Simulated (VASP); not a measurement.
# LaGa2 (P6/mmm) in VASP: further runs

Runs on LaGa2. Level: r2SCAN. Tasks: single point.

Everything below comes from runs of VASP 6.6.1. Logs are shortened: lines on timing, memory, paths and dates and some standing lists are left out, and cuts for length are marked.

## Step 1: The cell of the first run

The structure is hexagonal, space group P6/mmm (No. 191). Conventional cell: a = 4.356 Å, b = 4.356 Å, c = 4.452 Å, α = 90.00°, β = 90.00°, γ = 120.00°. La (site symmetry 6/mmm) has 12 Ga at 3.36 Å and 8 La at 4.36 to 4.45 Å within 4.5 Å. Ga (site symmetry -6m2) has 3 Ga at 2.51 Å and 6 La at 3.36 Å within 3.4 Å.

## Step 2: Single point, r2SCAN

File POSCAR:

```
LaGa2
1.0
    4.3557040985      0.0000000000      0.0000000000
   -2.1778520492      3.7721506584      0.0000000000
    0.0000000000      0.0000000000      4.4524975229
La Ga
1 2
Direct
    0.0000000000      0.0000000000      0.0000000000
    0.3333333333      0.6666666667      0.5000000000
    0.6666666667      0.3333333333      0.5000000000
```

File INCAR.step1:

```
  ALGO = Normal
  EDIFF = 1E-4
  ENCUT = 520
  GGA = PE
  ISMEAR = -1
  LASPH = T
  LCHARG = F
  LREAL = F
  LWAVE = T
  NBANDS = 26
  NELM = 80
  PREC = Accurate
  SIGMA = 0.1
```

File INCAR.step2:

```
  ALGO = Normal
  EDIFF = 1E-6
  ENCUT = 520
  ISIF = 2
  ISMEAR = -1
  ISTART = 1
  LASPH = T
  LCHARG = T
  LELF = T
  LMIXTAU = T
  LREAL = F
  LVHAR = T
  LWAVE = F
  METAGGA = R2SCAN
  NBANDS = 26
  NELM = 80
  PREC = Accurate
  SIGMA = 0.1
```

File KPOINTS:

```
k-points
0
Gamma
  8 8 7
```

Potentials or basis: VASP PAW PBE potentials, release 64 (La, Ga_d).

On the command line:

```bash
$ cat potpaw_PBE.64/La/POTCAR potpaw_PBE.64/Ga_d/POTCAR > POTCAR
$ cp INCAR.step1 INCAR
$ mpirun -np 1 vasp_std > vasp.out
$ cp INCAR.step2 INCAR
$ mpirun -np 1 vasp_std > vasp.out
```

OUTCAR:

```text
EDIFF = 1E-6
   ENCUT = 520
   ISIF = 2
   ISMEAR = -1
   ISTART = 1
   LASPH = T
   LREAL = F
   METAGGA = R2SCAN
   NELM = 80
   PREC = Accurate

 ion  position               nearest neighbor table
   1  0.000  0.000  0.000-
   2  0.333  0.667  0.500-   3 2.51   3 2.51   3 2.51
   3  0.667  0.333  0.500-   2 2.51   2 2.51   2 2.51

  LATTYP: Found a hexagonal cell.
 ALAT       =     4.3557040985
 C/A-ratio  =     1.0222222222

  Lattice vectors:

 A1 = (   4.3557040985,   0.0000000000,   0.0000000000)
 A2 = (  -2.1778520492,   3.7721506584,   0.0000000000)
 A3 = (   0.0000000000,   0.0000000000,   4.4524975229)

Analysis of symmetry for initial positions (statically):
=====================================================================
 Subroutine PRICEL returns:
 Original cell was already a primitive cell.

 Routine SETGRP: Setting up the symmetry group for a
 hexagonal supercell.

 Subroutine GETGRP returns: Found 24 space group operations
 (whereof 24 operations were pure point group operations)
 out of a pool of 24 trial point group operations.

The static configuration has the point symmetry D_6h.

Analysis of symmetry for dynamics (positions and initial velocities):
=====================================================================
 Subroutine PRICEL returns:
 Original cell was already a primitive cell.

 Routine SETGRP: Setting up the symmetry group for a
 hexagonal supercell.

 Subroutine GETGRP returns: Found 24 space group operations
 (whereof 24 operations were pure point group operations)
 out of a pool of 24 trial point group operations.

The dynamic configuration has the point symmetry D_6h.

 Subroutine INISYM returns: Found 24 space group operations
 (whereof 24 operations are pure point group operations),
 and found     1 'primitive' translations

----------------------------------------------------------------------------------------

                                     Primitive cell

  volume of cell :      73.1562

  direct lattice vectors                    reciprocal lattice vectors
     4.355704099  0.000000000  0.000000000     0.229584007  0.132550379  0.000000000
    -2.177852049  3.772150658  0.000000000     0.000000000  0.265100758  0.000000000
     0.000000000  0.000000000  4.452497523     0.000000000  0.000000000  0.224593050

  length of vectors
     4.355704099  4.355704322  4.452497523     0.265100772  0.265100758  0.224593050

  position of ions in fractional coordinates (direct lattice)
     0.000000000  0.000000000  0.000000000
     0.333333333  0.666666667  0.500000000
     0.666666667  0.333333333  0.500000000

  ion indices of the primitive-cell ions
   primitive index   ion index
                 1           1
                 2           2
                 3           3

----------------------------------------------------------------------------------------

 KPOINTS: k-points

Automatic generation of k-mesh.
 Grid dimensions read from file:
 generate k-points for:    8    8    7

 Generating k-lattice:

  Cartesian coordinates                     Fractional coordinates (reciprocal lattice)
     0.028698001  0.016568797  0.000000000     0.125000000  0.000000000  0.000000000
     0.000000000  0.033137595  0.000000000     0.000000000  0.125000000  0.000000000
     0.000000000  0.000000000  0.032084721     0.000000000  0.000000000  0.142857143

  Length of vectors
     0.033137596  0.033137595  0.032084721

  Shift w.r.t. Gamma in fractional coordinates (k-lattice)
     0.000000000  0.000000000  0.000000000

 Subroutine IBZKPT returns following result:
 ===========================================

 Found     40 irreducible k-points:

 Following reciprocal coordinates:
            Coordinates               Weight
  0.000000  0.000000  0.000000      1.000000
  0.125000  0.000000  0.000000      6.000000
  0.250000  0.000000  0.000000      6.000000
  0.375000  0.000000  0.000000      6.000000
  0.500000  0.000000  0.000000      3.000000
  0.125000  0.125000  0.000000      6.000000
[... 16 lines left out ...]
  0.250000  0.000000  0.285714     12.000000
  0.375000  0.000000  0.285714     12.000000
 [... further k-points ...]
   k-points           NKPTS =     40   k-points in BZ     NKDIM =     40   number of bands    NBANDS=     26
   number of dos      NEDOS =    301   number of ions     NIONS =      3
   total plane-waves  NPLWV =  36864
   dimension x,y,z NGX =    32 NGY =   32 NGZ =   36
   dimension x,y,z NGXF=    64 NGYF=   64 NGZF=   72
   ions per type =               1   2
   NGX,Y,Z   is equivalent  to a cutoff of  12.21, 12.21, 13.44 a.u.
   NGXF,Y,Z  is equivalent  to a cutoff of  24.43, 24.43, 26.88 a.u.
 SYSTEM =  unknown system
   PREC   = accura    normal or accurate (medium, high low for compatibility)
   ISTART =      1    job   : 0-new  1-cont  2-samecut
   ICHARG =      0    charge: 1-file 2-atom 10-const
   ISPIN  =      1    spin polarized calculation?
[... 28 lines left out ...]
  Thomas-Fermi vector in A             =   2.435285
   LORBIT       =      0    0 simple, 1 ext, 2 COOP (PROOUT), +10 PAW based schemes
   METAGGA = R2SCAN    functional components
   LHFCALC =     F    Hartree Fock is set to
   AEXX    =    0.0000 exact exchange contribution
   IVDW    =     0    specifies the selected vdW correction
   LEPSILON=     F    determine dielectric tensor
   LRPA    =     F    only Hartree local field effects (RPA)
 non-spin polarized calculation
  energy-cutoff  :      520.00
  volume of cell :       73.16
 maximum number of plane-waves:      1985
   NGX = 17   NGY = 17   NGZ = 17

 number of electron      36.9999988 magnetization

 Free energy of the ion-electron system (eV)
  ---------------------------------------------------
  ext. energy  EPLUGINS =         0.00000000
  ---------------------------------------------------
  free energy    TOTEN  =       -55.11227424 eV

  energy without entropy =      -55.06743541  energy(sigma->0) =      -55.08985483

 E-fermi :   6.4664     XC(G=0): -11.1551

 val. band max:        6.4630965675   @ k =   0.1250   0.0000   0.0000
 cond. band min:       6.4681463995   @ k =   0.2500   0.1250   0.2857
 fundamental gap:      0.0050498320
 Fermi energy:         6.4664107185

 k-point     1 :       0.0000    0.0000    0.0000
  band No.  band energies     occupation
      1     -27.3961      2.00000
      2     -10.6855      2.00000
      3     -10.5111      2.00000
      4     -10.5111      2.00000
      5      -8.5604      2.00000
      6      -8.4986      2.00000
[... 18 lines left out ...]
     25       9.1014      0.00000
     26       9.3348      0.00000

 k-point     2 :       0.1250    0.0000    0.0000
  band No.  band energies     occupation
      1     -27.3927      2.00000
      2     -10.6818      2.00000
      3     -10.5642      2.00000
      4     -10.5204      2.00000
      5      -8.5655      2.00000
      6      -8.5339      2.00000
[... 18 lines left out ...]
     25       9.0993      0.00000
     26       9.1625      0.00000

 k-point     3 :       0.2500    0.0000    0.0000
  band No.  band energies     occupation
      1     -27.3845      2.00000
      2     -10.6875      2.00000
      3     -10.6730      2.00000
      4     -10.5427      2.00000
      5      -8.6093      2.00000
      6      -8.5902      2.00000
[... 18 lines left out ...]
     25       9.0524      0.00000
     26       9.1246      0.00000

 k-point     4 :       0.3750    0.0000    0.0000
  band No.  band energies     occupation
      1     -27.3763      2.00000
      2     -10.8050      2.00000
      3     -10.6646      2.00000
      4     -10.5650      2.00000
      5      -8.6550      2.00000
      6      -8.6306      2.00000
[... 18 lines left out ...]
     25       9.0162      0.00000
     26       9.2096      0.00000
[... 496 lines left out ...]
      1     -27.3866      2.00000
      2     -10.8479      2.00000
      3     -10.5462      2.00000
      4     -10.5100      2.00000
      5      -8.5610      2.00000
      6      -8.5361      2.00000
[... 18 lines left out ...]
     25       9.0233      0.00000
     26       9.0567      0.00000

 k-point    23 :       0.2500    0.0000    0.2857
  band No.  band energies     occupation
      1     -27.3787      2.00000
      2     -10.8185      2.00000
      3     -10.6581      2.00000
      4     -10.5375      2.00000
      5      -8.6098      2.00000
      6      -8.5934      2.00000
[... 18 lines left out ...]
     25       8.9764      0.00000
     26       9.0348      0.00000

 k-point    24 :       0.3750    0.0000    0.2857
  band No.  band energies     occupation
      1     -27.3708      2.00000
      2     -10.7929      2.00000
      3     -10.7632      2.00000
      4     -10.5647      2.00000
      5      -8.6483      2.00000
      6      -8.6335      2.00000
[... 18 lines left out ...]
     25       9.0046      0.00000
     26       9.0111      0.00000

 [... further k-points ...]

------------------------ aborting loop because EDIFF is reached ----------------------------------------

  FORCE on cell =-STRESS in cart. coord.  units (eV):
  Direction    XX          YY          ZZ          XY          YZ          ZX
  --------------------------------------------------------------------------------------
  -------------------------------------------------------------------------------------
  Total       -1.1957364     -1.1957365     -0.0107537     -0.0000000      0.0000000      0.0000000
  in kB      -26.1875538    -26.1875574     -0.2355141     -0.0000000      0.0000000      0.0000000
  external PRESSURE =     -17.5368751 kB  Pullay stress =       0.0000000 kB

 VOLUME and BASIS-vectors are now :
 -----------------------------------------------------------------------------
  energy-cutoff  :      520.00
  volume of cell :       73.16
      direct lattice vectors                 reciprocal lattice vectors
     4.355704099  0.000000000  0.000000000     0.229584007  0.132550379  0.000000000
    -2.177852049  3.772150658  0.000000000     0.000000000  0.265100758  0.000000000
     0.000000000  0.000000000  4.452497523     0.000000000  0.000000000  0.224593050

 POSITION                                       TOTAL-FORCE (eV/Angst)
 -----------------------------------------------------------------------------------
      0.00000      0.00000      0.00000         0.000000      0.000000      0.000000
     -0.00000      2.51477      2.22625        -0.000000      0.000000      0.000000
      2.17785      1.25738      2.22625         0.000000     -0.000000      0.000000
 -----------------------------------------------------------------------------------
    total drift:                               -0.000000     -0.000000      0.000000

  FREE ENERGIE OF THE ION-ELECTRON SYSTEM (eV)
  ---------------------------------------------------
  free  energy   TOTEN  =       -55.1122742442 eV

  energy  without entropy=      -55.0674354098  energy(sigma->0) =      -55.08985483
```

It took 4.7 min on 1 thread of Intel Xeon 8259CL, shared host; peak memory 0.25 GiB.

Results:

- Free energy: -55.1123 eV
- Pressure: -1.8 GPa
- Band gap on the k mesh: zero (an odd number of electrons rules out a gap without spin polarisation)

Caveat: the PAW data sets were made with another functional, which shifts forces and pressure a little; spin-orbit coupling is left out, which moves the levels of the heavy elements.

## Step 3: Single point, r2SCAN

This run uses another cell than the first one, of 24.98 Å³/atom.

File POSCAR:

```
LaGa2
1.0
    4.3908322614      0.0000000000      0.0000000000
   -2.1954161307      3.8025725420      0.0000000000
    0.0000000000      0.0000000000      4.4884063117
La Ga
1 2
Direct
    0.0000000000      0.0000000000      0.0000000000
    0.3333333333      0.6666666667      0.5000000000
    0.6666666667      0.3333333333      0.5000000000
```

File INCAR.step1:

```
SYSTEM = LaGa2
  ALGO = Normal
  EDIFF = 1E-4
  ENCUT = 520
  GGA = PE
  ISMEAR = -1
  LASPH = .TRUE.
  LCHARG = .FALSE.
  LREAL = .FALSE.
  LWAVE = .TRUE.
  NBANDS = 26
  NELM = 100
  PREC = Accurate
  SIGMA = 0.1
```

File INCAR.step2:

```
SYSTEM = LaGa2
  ALGO = Normal
  EDIFF = 1E-6
  ENCUT = 520
  ISIF = 2
  ISMEAR = -1
  ISTART = 1
  LASPH = .TRUE.
  LCHARG = .FALSE.
  LMIXTAU = .TRUE.
  LREAL = .FALSE.
  LWAVE = .FALSE.
  METAGGA = R2SCAN
  NBANDS = 26
  NELM = 100
  PREC = Accurate
  SIGMA = 0.1
```

File KPOINTS:

```
k-points
0
G
  8 8 7
  0 0 0
```

Potentials or basis: VASP PAW PBE potentials, release 64 (La, Ga_d).

On the command line:

```bash
$ cat potpaw_PBE.64/La/POTCAR potpaw_PBE.64/Ga_d/POTCAR > POTCAR
$ cp INCAR.step1 INCAR
$ mpirun -np 1 vasp_std > vasp.out
$ cp INCAR.step2 INCAR
$ mpirun -np 1 vasp_std > vasp.out
```

Run time: 15 min. Hardware: 1 thread of Intel Xeon 8259CL, shared host; peak memory 0.28 GiB.

Results (log left out):

```
Free energy            : -55.0846 eV
Pressure               : -3.2 GPa
Band gap on the k mesh : zero (an odd number of electrons rules out a gap without spin polarisation)
```

Stress tensor (GPa, compression positive):
```
-4.13  0.00  0.00
 0.00 -4.13  0.00
 0.00  0.00 -1.30
```

Levels at points of the mesh, in eV from the Fermi level:
| k point | band 15 | band 16 | band 17 | band 18 | band 19 | band 20 | band 21 | band 22 |
| --- | --- | --- | --- | --- | --- | --- | --- | --- |
| (0.00, 0.00, 0.00) | -9.30 | -0.74 | -0.74 | -0.24 | -0.10 | 0.30 | 1.99 | 1.99 |
| (0.50, 0.00, 0.00) | -6.89 | -6.11 | -1.10 | -0.90 | -0.62 | 1.60 | 2.09 | 2.23 |

Caveat: the cell stands under tension; the PAW data sets were made with another functional, which shifts forces and pressure a little; spin-orbit coupling is left out, which moves the levels of the heavy elements.

## Step 4: Single point, r2SCAN

This run uses another cell than the first one, of 25.57 Å³/atom.

File POSCAR:

```
LaGa2
1.0
    4.4254071674      0.0000000000      0.0000000000
   -2.2127035837      3.8325152909      0.0000000000
    0.0000000000      0.0000000000      4.5237495489
La Ga
1 2
Direct
    0.0000000000      0.0000000000      0.0000000000
    0.3333333333      0.6666666667      0.5000000000
    0.6666666667      0.3333333333      0.5000000000
```

File INCAR.step1:

```
SYSTEM = LaGa2
PREC     = Accurate       ! precision mode
ENCUT    = 520            ! plane-wave cutoff, eV
ISMEAR   = -1             ! smearing method
SIGMA    = 0.1            ! smearing width, eV
LREAL    = .FALSE.        ! projectors in reciprocal space
LASPH    = .TRUE.         ! aspherical terms in the spheres
NELM     = 60             ! most SCF steps
NBANDS   = 26             ! bands
GGA      = PE             ! functional
ALGO     = Normal         ! electronic algorithm
EDIFF    = 1E-4           ! SCF threshold, eV
LWAVE    = .TRUE.         ! write WAVECAR
LCHARG   = .FALSE.        ! write CHGCAR
```

File INCAR.step2:

```
SYSTEM = LaGa2
PREC     = Accurate       ! precision mode
ENCUT    = 520            ! plane-wave cutoff, eV
EDIFF    = 1E-7           ! SCF threshold, eV
ISMEAR   = -1             ! smearing method
SIGMA    = 0.1            ! smearing width, eV
LREAL    = .FALSE.        ! projectors in reciprocal space
LASPH    = .TRUE.         ! aspherical terms in the spheres
NELM     = 60             ! most SCF steps
ALGO     = Normal         ! electronic algorithm
ISIF     = 2              ! what is computed and relaxed
LWAVE    = .FALSE.        ! write WAVECAR
LCHARG   = .FALSE.        ! write CHGCAR
METAGGA  = R2SCAN         ! meta-GGA
LMIXTAU  = .TRUE.       
NBANDS   = 26             ! bands
ISTART   = 1
```

File KPOINTS:

```
regular mesh
0
G
  8 8 7
  0 0 0
```

On the command line:

```bash
$ cat potpaw_PBE.64/La/POTCAR potpaw_PBE.64/Ga_d/POTCAR > POTCAR
$ cp INCAR.step1 INCAR
$ mpirun -np 1 vasp_std > vasp.out
$ cp INCAR.step2 INCAR
$ mpirun -np 1 vasp_std > vasp.out
```

Wall time 6.5 min (1 thread of Intel Xeon 8259CL, shared host); peak memory 0.28 GiB.

Results (log left out):

```yaml
Free_energy: -55.0407 eV
Pressure: -4.6 GPa
Band_gap_on_the_k_mesh: zero (an odd number of electrons rules out a gap without spin polarisation)
```

Stress tensor (GPa, compression positive):
```
-5.58  0.00  0.00
 0.00 -5.58  0.00
 0.00  0.00 -2.51
```

Levels at points of the mesh, in eV from the Fermi level:
```csv
k point,band 16,band 17,band 18,band 19,band 20,band 21
"(0.00, 0.00, 0.00)",-0.73,-0.73,-0.26,-0.09,0.20,1.91
"(0.50, 0.00, 0.00)",-6.06,-1.10,-0.89,-0.62,1.54,2.01
```

Caveat: the cell stands under tension; the PAW data sets were made with another functional, which shifts forces and pressure a little; spin-orbit coupling is left out, which moves the levels of the heavy elements.

## Step 5: Single point, r2SCAN

This run uses another cell than the first one, of 26.17 Å³/atom.

File POSCAR:

```
LaGa2
1.0
    4.4594500988      0.0000000000      0.0000000000
   -2.2297250494      3.8619973363      0.0000000000
    0.0000000000      0.0000000000      4.5585489899
La Ga
1 2
Direct
    0.0000000000      0.0000000000      0.0000000000
    0.3333333333      0.6666666667      0.5000000000
    0.6666666667      0.3333333333      0.5000000000
```

File INCAR.step1:

```
SYSTEM = LaGa2
PREC = Accurate ; ENCUT = 520
ISMEAR = -1 ; SIGMA = 0.1
LREAL = .False. ; LASPH = .True.
NELM = 60 ; NBANDS = 26
GGA = PE ; ALGO = Normal
EDIFF = 1E-4 ; LWAVE = .True.
LCHARG = .False.
```

File INCAR.step2:

```
SYSTEM = LaGa2
PREC = Accurate ; ENCUT = 520
EDIFF = 1E-6 ; ISMEAR = -1
SIGMA = 0.1 ; LREAL = .False.
LASPH = .True. ; NELM = 60
ALGO = Normal ; ISIF = 2
LWAVE = .False. ; LCHARG = .False.
METAGGA = R2SCAN ; LMIXTAU = .True.
NBANDS = 26 ; ISTART = 1
```

File KPOINTS:

```
Automatic mesh
0
Gamma
  8 8 7
  0 0 0
```

On the command line:

```bash
$ cat potpaw_PBE.64/La/POTCAR potpaw_PBE.64/Ga_d/POTCAR > POTCAR
$ cp INCAR.step1 INCAR
$ mpirun -np 1 vasp_std > vasp.out
$ cp INCAR.step2 INCAR
$ mpirun -np 1 vasp_std > vasp.out
```

Wall time 4.8 min (1 thread of Intel Xeon 8259CL, shared host); peak memory 0.28 GiB.

It converged, with:

```yaml
Free_energy: -54.9834 eV
Pressure: -5.7 GPa
Band_gap_on_the_k_mesh: zero (an odd number of electrons rules out a gap without spin polarisation)
```

Stress tensor (GPa, compression positive):
```
-6.78  0.00  0.00
 0.00 -6.78  0.00
 0.00  0.00 -3.51
```

Levels at points of the mesh, in eV from the Fermi level:
```tsv
k point	band 14	band 15	band 16	band 17	band 18	band 19	band 20	band 21	band 22	band 23
(0.00, 0.00, 0.00)	-14.72	-9.14	-0.72	-0.72	-0.28	-0.08	0.10	1.83	1.83	2.07
(0.50, 0.00, 0.00)	-14.66	-6.86	-6.02	-1.10	-0.87	-0.61	1.49	1.92	2.05	2.19
```

Caveat: the cell stands under tension; the PAW data sets were made with another functional, which shifts forces and pressure a little; spin-orbit coupling is left out, which moves the levels of the heavy elements.

## Step 6: Overview

```tsv
cell	gap on the mesh (eV)	pressure (GPa)
a = 4.356, b = 4.356, c = 4.452 Å, angles 90.0, 90.0, 120.0°, 3 atoms	none	-1.8
a = 4.391, b = 4.391, c = 4.488 Å, angles 90.0, 90.0, 120.0°, 3 atoms	none	-3.2
a = 4.425, b = 4.425, c = 4.524 Å, angles 90.0, 90.0, 120.0°, 3 atoms	none	-4.6
a = 4.459, b = 4.459, c = 4.559 Å, angles 90.0, 90.0, 120.0°, 3 atoms	none	-5.7
```

Alike in all rows: task single point; level r2SCAN; potentials or basis VASP PAW PBE potentials, release 64 (La, Ga_d); no spin polarisation; k mesh 8 × 8 × 7; cutoff (eV) 520; smearing fermi-dirac 0.1 eV.

Caveats: the PAW data sets were made with another functional, which shifts forces and pressure a little; spin-orbit coupling is left out, which moves the levels of the heavy elements; the cell stands under tension (at least some runs).

Total energies depend on the potentials used, so only differences within one code and one set of settings carry meaning.

The gap in the log of VASP goes by the Fermi energy; the results here count the filled bands.